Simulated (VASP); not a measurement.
# Y3Mg (P1) in VASP: notebook, part 2 of 2

VASP 6.6.1. Earlier steps stand in the parts before.

## 3. Single point, PBEsol

File INCAR:

```
SYSTEM = Y3Mg
PREC = Accurate
ENCUT = 520
EDIFF = 1E-7
ISMEAR = -1
SIGMA = 0.1
LREAL = .False.
LASPH = .True.
NELM = 60
ALGO = Normal
ISIF = 2
LWAVE = .False.
LCHARG = .False.
GGA = PS
NBANDS = 26
```

File KPOINTS:

```
regular mesh
0
Gamma
  4 4 4
  0 0 0
```

File POSCAR:

```
Y3Mg
1.0
    0.0000000000      3.9185500000      3.9185500000
    3.9185500000      0.0000000000      3.9185500000
    3.9185500000      3.9185500000      0.0000000000
Y Mg
3 1
Direct
    0.5026800000      0.5027500000      0.4961300000
    0.2494596071      0.2483496071      0.2455903929
    0.7550400000      0.7441300000      0.7513900000
    0.0082800000      0.9955100000      0.0007900000
```

Potentials or basis: VASP PAW PBE potentials, release 64 (Y_sv, Mg).

On the command line:

```
> cat potpaw_PBE.64/Y_sv/POTCAR potpaw_PBE.64/Mg/POTCAR > POTCAR
> mpirun -np 1 vasp_std > vasp.out
```

OUTCAR:

```text
SYSTEM = Y3Mg
   PREC = Accurate
   ENCUT = 520
   EDIFF = 1E-7
   ISMEAR = -1
   LREAL = .False.
   LASPH = .True.
   NELM = 60
   ISIF = 2
   GGA = PS

 ion  position               nearest neighbor table
   1  0.503  0.503  0.496-   3 3.37   2 3.37   2 3.38   3 3.38   3 3.39   2 3.39   2 3.43   3 3.43
                             4 3.88   4 3.91   4 3.91   4 3.93   4 3.93   4 3.96
   2  0.249  0.248  0.246-   4 3.34   1 3.37   1 3.38   4 3.38   1 3.39   4 3.42   1 3.43   4 3.43
                             3 3.87   3 3.91   3 3.91   3 3.92   3 3.92   3 3.96
   3  0.755  0.744  0.751-   1 3.37   4 3.38   1 3.38   4 3.39   1 3.39   4 3.40   4 3.41   1 3.43
                             2 3.87   2 3.91   2 3.91   2 3.92   2 3.92   2 3.96
   4  0.008  0.996  0.001-   2 3.34   3 3.38   2 3.38   3 3.39   3 3.40   3 3.41   2 3.42   2 3.43
                             1 3.88   1 3.91   1 3.91   1 3.93   1 3.93   1 3.96

  LATTYP: Found a face centered cubic cell.
 ALAT       =     7.8371000000

  Lattice vectors:

 A1 = (   0.0000000000,   3.9185500000,   3.9185500000)
 A2 = (   3.9185500000,   0.0000000000,   3.9185500000)
 A3 = (   3.9185500000,   3.9185500000,   0.0000000000)

Analysis of symmetry for initial positions (statically):
=====================================================================
 Subroutine PRICEL returns:
 Original cell was already a primitive cell.

 Routine SETGRP: Setting up the symmetry group for a
 face centered cubic supercell.

 Subroutine GETGRP returns: Found  1 space group operations
 (whereof  1 operations were pure point group operations)
 out of a pool of 48 trial point group operations.

The static configuration has the point symmetry C_1 .

Analysis of symmetry for dynamics (positions and initial velocities):
=====================================================================
 Subroutine PRICEL returns:
 Original cell was already a primitive cell.

 Routine SETGRP: Setting up the symmetry group for a
 face centered cubic supercell.

 Subroutine GETGRP returns: Found  1 space group operations
 (whereof  1 operations were pure point group operations)
[... 122 lines left out ...]
   EFERMI_NEDOS =   21; number of points for ismear=-14 and -15
   IALGO  =     38    algorithm
   IMIX   =      4    mixing-type and parameters
     AMIX     =   0.40;   BMIX     =  1.00
     AMIX_MAG =   1.60;   BMIX_MAG =  1.00
  volume/ion in A,a.u.               =      30.08       203.02
  Fermi-wavevector in a.u.,A,eV,Ry     =   1.084665  2.049719 16.007217  1.176497
  Thomas-Fermi vector in A             =   2.220760
   LORBIT       =      0    0 simple, 1 ext, 2 COOP (PROOUT), +10 PAW based schemes
   GGA     = PS    functional components
   LHFCALC =     F    Hartree Fock is set to
   AEXX    =    0.0000 exact exchange contribution
   IVDW    =     0    specifies the selected vdW correction
   LEPSILON=     F    determine dielectric tensor
   LRPA    =     F    only Hartree local field effects (RPA)
 non-spin polarized calculation
  energy-cutoff  :      520.00
  volume of cell :      120.34
 maximum number of plane-waves:      3287
 NGX is ok and might be reduce to    42
   NGX = 21   NGY = 21   NGZ = 21

 number of electron      35.0000000 magnetization

 Free energy of the ion-electron system (eV)
  ---------------------------------------------------
  ext. energy  EPLUGINS =         0.00000000
  ---------------------------------------------------
  free energy    TOTEN  =       -22.04226357 eV

  energy without entropy =      -21.86396653  energy(sigma->0) =      -21.95311505

 E-fermi :   2.9104     XC(G=0):  -9.3781

 val. band max:        2.8565413673   @ k =   0.5000   0.5000   0.5000
 cond. band min:       2.9923586931   @ k =   0.2500   0.0000   0.5000
 fundamental gap:      0.1358173258
 Fermi energy:         2.9104205689

 k-point     1 :       0.0000    0.0000    0.0000
  band No.  band energies     occupation
      1     -39.8829      2.00000
      2     -39.8142      2.00000
      3     -39.7606      2.00000
      4     -20.0078      2.00000
      5     -19.9985      2.00000
      6     -19.9868      2.00000
[... 685 lines left out ...]
     25       5.8747      0.00000
     26       6.1993      0.00000

 [... further k-points ...]
[... 5 lines left out ...]
  --------------------------------------------------------------------------------------
  -------------------------------------------------------------------------------------
  Total       -1.4156788     -1.4098994     -1.4207375     -0.0023500     -0.0006272     -0.0385189
  in kB      -18.8481681    -18.7712214    -18.9155192     -0.0312874     -0.0083500     -0.5128358
  external PRESSURE =     -18.8449696 kB  Pullay stress =       0.0000000 kB

 VOLUME and BASIS-vectors are now :
 -----------------------------------------------------------------------------
  energy-cutoff  :      520.00
  volume of cell :      120.34
      direct lattice vectors                 reciprocal lattice vectors
     0.000000000  3.918550000  3.918550000    -0.127598219  0.127598219  0.127598219
     3.918550000  0.000000000  3.918550000     0.127598219 -0.127598219  0.127598219
     3.918550000  3.918550000  0.000000000     0.127598219  0.127598219 -0.127598219

 POSITION                                       TOTAL-FORCE (eV/Angst)
 -----------------------------------------------------------------------------------
      3.91416      3.91389      3.93983        -0.053746      0.026136     -0.092870
      1.93553      1.93988      1.95069         0.048735      0.102111      0.084131
      5.86027      5.90302      5.87457         0.024114     -0.042409      0.064866
      3.90405      0.03554      3.93340        -0.019104     -0.085838     -0.056127
 -----------------------------------------------------------------------------------
    total drift:                                0.000021     -0.000019      0.000083

  FREE ENERGIE OF THE ION-ELECTRON SYSTEM (eV)
  ---------------------------------------------------
  free  energy   TOTEN  =       -22.0422635712 eV

  energy  without entropy=      -21.8639665308  energy(sigma->0) =      -21.95311505
```

OSZICAR:

```text
N       E                     dE             d eps       ncg     rms          rms(c)
DAV:   1     0.162733065894E+03    0.16273E+03   -0.16749E+04  1896   0.123E+03
DAV:   2    -0.600851428442E+01   -0.16874E+03   -0.16379E+03  2192   0.294E+02
DAV:   3    -0.220821727313E+02   -0.16074E+02   -0.15738E+02  3482   0.507E+01
DAV:   4    -0.228457345008E+02   -0.76356E+00   -0.75981E+00  2470   0.122E+01
DAV:   5    -0.228743439290E+02   -0.28609E-01   -0.28591E-01  2874   0.201E+00    0.382E+01
DAV:   6    -0.221308687037E+02    0.74348E+00   -0.13348E+00  2092   0.491E+00    0.231E+01
DAV:   7    -0.220640872721E+02    0.66781E-01   -0.14094E+00  2820   0.518E+00    0.275E+00
DAV:   8    -0.220436615426E+02    0.20426E-01   -0.27167E-01  2300   0.210E+00    0.910E-01
DAV:   9    -0.220424552080E+02    0.12063E-02   -0.16700E-02  3142   0.835E-01    0.399E-01
DAV:  10    -0.220424437256E+02    0.11482E-04   -0.67166E-03  2240   0.504E-01    0.212E-01
DAV:  11    -0.220422591954E+02    0.18453E-03   -0.15304E-03  2166   0.181E-01    0.324E-02
DAV:  12    -0.220422652294E+02   -0.60340E-05   -0.61829E-05  2618   0.472E-02    0.146E-02
DAV:  13    -0.220422648525E+02    0.37688E-06   -0.59744E-06  3010   0.166E-02    0.146E-02
DAV:  14    -0.220422631893E+02    0.16632E-05   -0.34750E-06  2122   0.118E-02    0.284E-03
DAV:  15    -0.220422636010E+02   -0.41173E-06   -0.36665E-07  2344   0.432E-03    0.116E-03
DAV:  16    -0.220422635712E+02    0.29831E-07   -0.74991E-08  1398   0.141E-03
   1 F= -.22042264E+02 E0= -.21953115E+02  d E =-.178297E+00
```

Wall time 2.6 min (1 thread of Intel Xeon Platinum 8488C (Sapphire Rapids), shared host); peak memory 0.32 GiB.

Results:

```yaml
Free_energy: -22.0423 eV
Pressure: -1.9 GPa
Largest_force: 0.141 eV/Å
```

Forces on the atoms (eV/Å):
```
Y   -0.054  0.026 -0.093
Y    0.049  0.102  0.084
Y    0.024 -0.042  0.065
Mg  -0.019 -0.086 -0.056
```

Caveat: the PAW data sets were made with another functional, which shifts forces and pressure a little.

## 4. Single point, PBEsol

File INCAR:

```
SYSTEM = Y3Mg
PREC = Accurate
ENCUT = 520
EDIFF = 1E-6
ISMEAR = -1
SIGMA = 0.1
LREAL = .FALSE.
LASPH = .TRUE.
NELM = 80
ALGO = Normal
ISIF = 2
LWAVE = .FALSE.
LCHARG = .TRUE.
GGA = PS
LELF = .TRUE.
LVHAR = .TRUE.
NBANDS = 26
```

File KPOINTS:

```
Automatic mesh
0
G
  4 4 4
  0 0 0
```

Edit POSCAR of step 3 so:

```diff
@@ -9,3 +9,3 @@
     0.5026800000      0.5027500000      0.4961300000
-    0.2494596071      0.2483496071      0.2455903929
+    0.2520115715      0.2509015715      0.2430384285
     0.7550400000      0.7441300000      0.7513900000
```

On the command line:

```
> cat potpaw_PBE.64/Y_sv/POTCAR potpaw_PBE.64/Mg/POTCAR > POTCAR
> mpirun -np 1 vasp_std > vasp.out
```

It took 1.8 min on 1 thread of Intel Xeon Platinum 8488C (Sapphire Rapids), shared host; peak memory 0.33 GiB.

Results (log left out):

```yaml
Free_energy: -22.0433 eV
Pressure: -1.9 GPa
Largest_force: 0.114 eV/Å
```

Forces in eV/Å, atoms in the order of the input:
```
Y   -0.054  0.025 -0.058
Y    0.046  0.102  0.021
Y    0.024 -0.042  0.067
Mg  -0.016 -0.085 -0.030
```

Stress tensor (GPa, compression positive):
```
-1.92  0.02 -0.06
 0.02 -1.91 -0.01
-0.06 -0.01 -1.92
```

Levels at points of the mesh, in eV from the Fermi level:
```csv
k point,band 14,band 15,band 16,band 17,band 18,band 19,band 20,band 21
"(0.00, 0.00, 0.00)",-1.01,-1.00,-0.71,-0.70,-0.69,0.44,0.45,0.47
"(0.50, 0.00, 0.00)",-3.02,-0.93,-0.91,-0.10,0.19,0.22,0.43,0.47
"(0.00, 0.50, 0.00)",-3.04,-0.93,-0.91,-0.06,0.23,0.26,0.44,0.48
"(0.00, 0.00, 0.50)",-3.01,-0.93,-0.91,-0.12,0.17,0.19,0.43,0.46
"(0.50, 0.50, 0.50)",-3.03,-0.93,-0.91,-0.07,0.22,0.25,0.44,0.48
"(0.50, 0.50, 0.00)",-2.56,-1.62,-1.52,0.25,0.26,0.39,0.45,0.47
"(0.00, 0.50, 0.50)",-2.56,-1.62,-1.52,0.25,0.25,0.39,0.45,0.46
"(0.50, 0.00, 0.50)",-2.56,-1.62,-1.52,0.25,0.26,0.38,0.45,0.48
```

Caveat: the PAW data sets were made with another functional, which shifts forces and pressure a little.

## 5. Single point, PBEsol

File INCAR:

```
PREC = Accurate
ENCUT = 520
EDIFF = 1E-7
ISMEAR = -1
SIGMA = 0.1
LREAL = False
LASPH = True
NELM = 60
ALGO = Normal
ISIF = 2
LWAVE = False
LCHARG = False
GGA = PS
NBANDS = 26
```

File KPOINTS:

```
regular mesh
0
Gamma
  4 4 4
```

Edit POSCAR of step 4 so:

```diff
@@ -9,3 +9,3 @@
     0.5026800000      0.5027500000      0.4961300000
-    0.2520115715      0.2509015715      0.2430384285
+    0.2479284285      0.2468184285      0.2471215715
     0.7550400000      0.7441300000      0.7513900000
```

On the command line:

```
> cat potpaw_PBE.64/Y_sv/POTCAR potpaw_PBE.64/Mg/POTCAR > POTCAR
> mpirun -np 1 vasp_std > vasp.out
```

Wall time 2 min (1 thread of Intel Xeon Platinum 8488C (Sapphire Rapids), shared host); peak memory 0.33 GiB.

Results (log left out):

| Item | Value |
| --- | --- |
| Free energy | -22.0410 eV |
| Pressure | -1.9 GPa |
| Largest force | 0.167 eV/Å |

Forces in eV/Å, atoms in the order of the input:
```
Y   -0.053  0.027 -0.114
Y    0.050  0.102  0.122
Y    0.024 -0.042  0.064
Mg  -0.021 -0.086 -0.072
```

Levels at points of the mesh, in eV from the Fermi level:
```
           k point  band 15  band 16  band 17  band 18  band 19  band 20
(0.00, 0.00, 0.00)    -1.00    -0.71    -0.70    -0.69     0.43     0.46
(0.50, 0.00, 0.00)    -0.93    -0.91    -0.12     0.17     0.20     0.43
(0.00, 0.50, 0.00)    -0.93    -0.91    -0.07     0.21     0.24     0.44
(0.00, 0.00, 0.50)    -0.93    -0.91    -0.11     0.18     0.21     0.43
(0.50, 0.50, 0.50)    -0.93    -0.91    -0.05     0.24     0.26     0.45
(0.50, 0.50, 0.00)    -1.62    -1.52     0.25     0.26     0.38     0.45
(0.00, 0.50, 0.50)    -1.62    -1.52     0.25     0.26     0.37     0.45
(0.50, 0.00, 0.50)    -1.62    -1.52     0.25     0.26     0.37     0.45
```

Caveat: the PAW data sets were made with another functional, which shifts forces and pressure a little.

## 6. Single point, PBEsol

This run uses another cell than the first one, of 30.24 Å³/atom, 1.005 times its volume.

File INCAR:

```
ALGO = Normal
EDIFF = 1E-6
ENCUT = 520
GGA = PS
ISIF = 2
ISMEAR = -1
LASPH = True
LCHARG = True
LELF = True
LREAL = False
LVHAR = True
LWAVE = False
NBANDS = 26
NELM = 100
PREC = Accurate
SIGMA = 0.1
```

File KPOINTS:

```
k-points
0
Gamma
  4 4 4
```

File POSCAR:

```
Y3Mg
1.0
    0.0000000000      3.9250700619      3.9250700619
    3.9250700619      0.0000000000      3.9250700619
    3.9250700619      3.9250700619      0.0000000000
Y Mg
3 1
Direct
    0.5026800000      0.5027500000      0.4961300000
    0.2499700000      0.2488600000      0.2450800000
    0.7550400000      0.7441300000      0.7513900000
    0.0082800000      0.9955100000      0.0007900000
```

Potentials or basis: VASP PAW PBE potentials, release 64 (Y_sv, Mg).

On the command line:

```
> cat potpaw_PBE.64/Y_sv/POTCAR potpaw_PBE.64/Mg/POTCAR > POTCAR
> mpirun -np 1 vasp_std > vasp.out
```

It took 2 min on 1 thread of Intel Xeon Platinum 8488C (Sapphire Rapids), shared host; peak memory 0.33 GiB.

It converged, with:

```
Free energy   : -22.0352 eV
Pressure      : -2.1 GPa
Largest force : 0.132 eV/Å
```

Forces on the atoms (eV/Å):
```
Y   -0.053  0.026 -0.085
Y    0.048  0.100  0.071
Y    0.024 -0.042  0.065
Mg  -0.018 -0.084 -0.050
```

Stress tensor (GPa, compression positive):
```
-2.09  0.00 -0.05
 0.00 -2.08  0.00
-0.05  0.00 -2.10
```

Levels at points of the mesh, in eV from the Fermi level:
| k point | band 15 | band 16 | band 17 | band 18 | band 19 | band 20 |
| --- | --- | --- | --- | --- | --- | --- |
| (0.00, 0.00, 0.00) | -0.99 | -0.70 | -0.69 | -0.69 | 0.43 | 0.45 |
| (0.50, 0.00, 0.00) | -0.92 | -0.90 | -0.11 | 0.18 | 0.21 | 0.43 |
| (0.00, 0.50, 0.00) | -0.92 | -0.90 | -0.06 | 0.22 | 0.25 | 0.44 |
| (0.00, 0.00, 0.50) | -0.92 | -0.90 | -0.12 | 0.18 | 0.20 | 0.43 |
| (0.50, 0.50, 0.50) | -0.92 | -0.90 | -0.06 | 0.23 | 0.25 | 0.44 |
| (0.50, 0.50, 0.00) | -1.62 | -1.51 | 0.25 | 0.25 | 0.39 | 0.45 |
| (0.00, 0.50, 0.50) | -1.62 | -1.51 | 0.25 | 0.25 | 0.38 | 0.45 |
| (0.50, 0.00, 0.50) | -1.62 | -1.51 | 0.24 | 0.25 | 0.38 | 0.45 |

Caveat: the PAW data sets were made with another functional, which shifts forces and pressure a little.
